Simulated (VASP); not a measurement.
# HRh4C in VASP: single point with PBEsol

Aim: the single point of HRh4C with PBEsol.

Program: VASP 6.6.1. These are calculated values, not measurements. Logs are shortened: lines on timing, memory, paths and dates and some standing lists are left out, and cuts for length are marked.

### Step 1. The cell of the first run

The cell holds a slab with vacuum, 6 atoms: a = 2.673 Å, b = 2.673 Å, c = 25.770 Å, α = 90.00°, β = 90.00°, γ = 90.00°.

### Step 2. Single point, PBEsol

The input, INCAR:

```
PREC = Accurate
ENCUT = 520
EDIFF = 1E-6
ISMEAR = 0
SIGMA = 0.1
LREAL = F
LASPH = T
NELM = 80
ALGO = Fast
ISIF = 2
LWAVE = F
LCHARG = T
LDIPOL = T
IDIPOL = 3
DIPOL = 0.5 0.5 0.508
GGA = PS
LELF = T
LVHAR = T
LVACPOTAV = T
NBANDS = 42
```

The input, KPOINTS:

```
regular mesh
0
Gamma
  11 11 1
```

The input, POSCAR:

```
HRh4C
1.0
    2.6728587967      0.0000000000      0.0000000000
    0.0000000000      2.6728587967      0.0000000000
    0.0000000000      0.0000000000     25.7699897408
Rh C H
4 1 1
Direct
    0.5000000000      0.5000000000      0.3298410316
    0.0000000000      0.0000000000      0.4031820223
    0.5000000000      0.5000000000      0.4748464512
    0.0000000000      0.0000000000      0.5541144809
    0.0000000000      0.0000000000      0.6211512651
    0.0000000000      0.0000000000      0.6640371232
```

Potentials or basis: VASP PAW PBE potentials, release 64 (Rh_pv, C, H).

The run is started by

```
cat potpaw_PBE.64/Rh_pv/POTCAR potpaw_PBE.64/C/POTCAR potpaw_PBE.64/H/POTCAR > POTCAR
mpirun -np 1 vasp_std > vasp.out
```

OUTCAR:

```text
PREC = Accurate
   ENCUT = 520
   EDIFF = 1E-6
   ISMEAR = 0
   LREAL = F
   LASPH = T
   NELM = 80
   ISIF = 2
   GGA = PS

 ion  position               nearest neighbor table
   1  0.500  0.500  0.330-   2 2.67   2 2.67   2 2.67   2 2.67
   2  0.000  0.000  0.403-   3 2.64   3 2.64   3 2.64   3 2.64   1 2.67   1 2.67   1 2.67   1 2.67

   3  0.500  0.500  0.475-   2 2.64   2 2.64   2 2.64   2 2.64   4 2.78   4 2.78   4 2.78   4 2.78

   4  0.000  0.000  0.554-   5 1.73   3 2.78   3 2.78   3 2.78   3 2.78
   5  0.000  0.000  0.621-   6 1.11   4 1.73
   6  0.000  0.000  0.664-   5 1.11

  LATTYP: Found a simple tetragonal cell.
 ALAT       =     2.6728587967
 C/A-ratio  =     9.6413584483

  Lattice vectors:

 A1 = (   2.6728587967,   0.0000000000,   0.0000000000)
 A2 = (   0.0000000000,   2.6728587967,   0.0000000000)
 A3 = (   0.0000000000,   0.0000000000,  25.7699897408)

Analysis of symmetry for initial positions (statically):
=====================================================================
 Subroutine PRICEL returns:
 Original cell was already a primitive cell.

 Routine SETGRP: Setting up the symmetry group for a
 simple tetragonal supercell.

 Subroutine GETGRP returns: Found  8 space group operations
 (whereof  8 operations were pure point group operations)
 out of a pool of 16 trial point group operations.

The static configuration has the point symmetry C_4v.

Analysis of symmetry for dynamics (positions and initial velocities):
=====================================================================
 Subroutine PRICEL returns:
 Original cell was already a primitive cell.

 Routine SETGRP: Setting up the symmetry group for a
 simple tetragonal supercell.

 Subroutine GETGRP returns: Found  8 space group operations
 (whereof  8 operations were pure point group operations)
 out of a pool of 16 trial point group operations.

The dynamic configuration has the point symmetry C_4v.

 Subroutine INISYM returns: Found  8 space group operations
 (whereof  8 operations are pure point group operations),
 and found     1 'primitive' translations

[... 98 lines left out ...]
   EDIFF  = 0.1E-05   stopping-criterion for ELM
   LREAL  =      F    real-space projection
   EDIFFG = 0.1E-04   stopping-criterion for IOM
   NSW    =      0    number of steps for IOM
   IBRION =     -1    ionic relax: 0-MD 1-quasi-New 2-CG
   NFREE  =      0    steps in history (QN), initial steepest desc. (CG)
   ISIF   =      2    stress and relaxation
   ISYM   =      2    0-nonsym 1-usesym 2-fastsym
   POTIM  = 0.5000    time-step for ionic-motion
   TEBEG  =    0.0;   TEEND  =   0.0 temperature during run
   PSTRESS=    0.0 pullay stress
   NELECT =      65.0000    total number of electrons
   NUPDOWN=      -1.0000    fix difference up-down
   EMIN   =  10.00;   EMAX   =-10.00  energy-range for DOS
   EFERMI =   0.00;   METHOD = LEGACY
   ISMEAR =     0;   SIGMA  =   0.10  broadening in eV -4-tet -1-fermi 0-gaus
   EFERMI_NEDOS =   21; number of points for ismear=-14 and -15
   IALGO  =     68    algorithm
   IMIX   =      4    mixing-type and parameters
     AMIX     =   0.40;   BMIX     =  1.00
     AMIX_MAG =   1.60;   BMIX_MAG =  1.00
  volume/ion in A,a.u.               =      30.68       207.07
  Fermi-wavevector in a.u.,A,eV,Ry     =   1.157063  2.186533 18.215424  1.338796
  Thomas-Fermi vector in A             =   2.293678
   LORBIT       =      0    0 simple, 1 ext, 2 COOP (PROOUT), +10 PAW based schemes
   GGA     = PS    functional components
   LHFCALC =     F    Hartree Fock is set to
   AEXX    =    0.0000 exact exchange contribution
   IVDW    =     0    specifies the selected vdW correction
   LEPSILON=     F    determine dielectric tensor
   LRPA    =     F    only Hartree local field effects (RPA)
 non-spin polarized calculation
 RMM-DIIS sequential band-by-band and
 Gauss-broadening in eV      SIGMA  =   0.10
  energy-cutoff  :      520.00
  volume of cell :      184.11
 maximum number of plane-waves:      5001
 NGX is ok and might be reduce to    20
   NGX =  9   NGY =  9   NGZ = 95

 dipolmoment           0.000000      0.000000      0.167986 electrons x Angstroem

 number of electron      64.9999989 magnetization

 dipolmoment           0.000000      0.000000     -0.105583 electrons x Angstroem

 Free energy of the ion-electron system (eV)
  ---------------------------------------------------
  ext. energy  EPLUGINS =         0.00000000
  ---------------------------------------------------
  free energy    TOTEN  =       -41.07391927 eV

  energy without entropy =      -41.04629855  energy(sigma->0) =      -41.06010891

 E-fermi :   1.5148     XC(G=0):  -5.7493

 val. band max:        1.4708672046   @ k =   0.4545   0.3636   0.0000
 cond. band min:       1.5193849926   @ k =   0.4545   0.0000   0.0000
 fundamental gap:      0.0485177880
 Fermi energy:         1.5147988252

 k-point     1 :       0.0000    0.0000    0.0000
  band No.  band energies     occupation
      1     -46.3489      2.00000
      2     -45.4562      2.00000
      3     -45.1787      2.00000
      4     -45.1787      2.00000
      5     -45.1307      2.00000
      6     -45.1307      2.00000
[... 934 lines left out ...]
     41       9.4549      0.00000
     42      10.5076      0.00000

------------------------ aborting loop because EDIFF is reached ----------------------------------------

  FORCE on cell =-STRESS in cart. coord.  units (eV):
  Direction    XX          YY          ZZ          XY          YZ          ZX
  --------------------------------------------------------------------------------------
  -------------------------------------------------------------------------------------
  Total       -2.1748418     -2.1748418     -1.0927848      0.0000000      0.0000000      0.0000000
  in kB      -18.9265726    -18.9265726     -9.5099660      0.0000000      0.0000000      0.0000000
  external PRESSURE =     -15.7877037 kB  Pullay stress =       0.0000000 kB

 VOLUME and BASIS-vectors are now :
 -----------------------------------------------------------------------------
  energy-cutoff  :      520.00
  volume of cell :      184.11
      direct lattice vectors                 reciprocal lattice vectors
     2.672858797  0.000000000  0.000000000     0.374131249  0.000000000  0.000000000
     0.000000000  2.672858797  0.000000000     0.000000000  0.374131249  0.000000000
     0.000000000  0.000000000 25.769989741     0.000000000  0.000000000  0.038804827

 POSITION                                       TOTAL-FORCE (eV/Angst)
 -----------------------------------------------------------------------------------
      1.33643      1.33643      8.50000         0.000000     -0.000000      0.687284
      0.00000      0.00000     10.39000         0.000000      0.000000     -0.688069
      1.33643      1.33643     12.23679        -0.000000     -0.000000     -0.002837
      0.00000      0.00000     14.27952         0.000000     -0.000000     -0.130708
      0.00000      0.00000     16.00706        -0.000000     -0.000000      0.120015
      0.00000      0.00000     17.11223         0.000000     -0.000000      0.014314
 -----------------------------------------------------------------------------------
    total drift:                               -0.000000      0.000000     -0.000310

  FREE ENERGIE OF THE ION-ELECTRON SYSTEM (eV)
  ---------------------------------------------------
  free  energy   TOTEN  =       -41.0739192686 eV

  energy  without entropy=      -41.0462985468  energy(sigma->0) =      -41.06010891

 vacuum level on the upper side and lower side of the slab         3.921         6.595
```

Wall time 2.4 min (1 thread of Intel Xeon 6975P-C (Granite Rapids), shared host); peak memory 0.34 GiB.

Results:

* Free energy: -41.0739 eV
* Largest force: 0.688 eV/Å
* Band gap on the k mesh: zero (an odd number of electrons rules out a gap without spin polarisation)

Forces on the atoms (eV/Å):
```
Rh   0.000  0.000  0.687
Rh   0.000  0.000 -0.688
Rh   0.000  0.000 -0.003
Rh   0.000  0.000 -0.131
C    0.000  0.000  0.120
H    0.000  0.000  0.014
```

Caveat: the PAW data sets were made with another functional, which shifts forces and pressure a little.
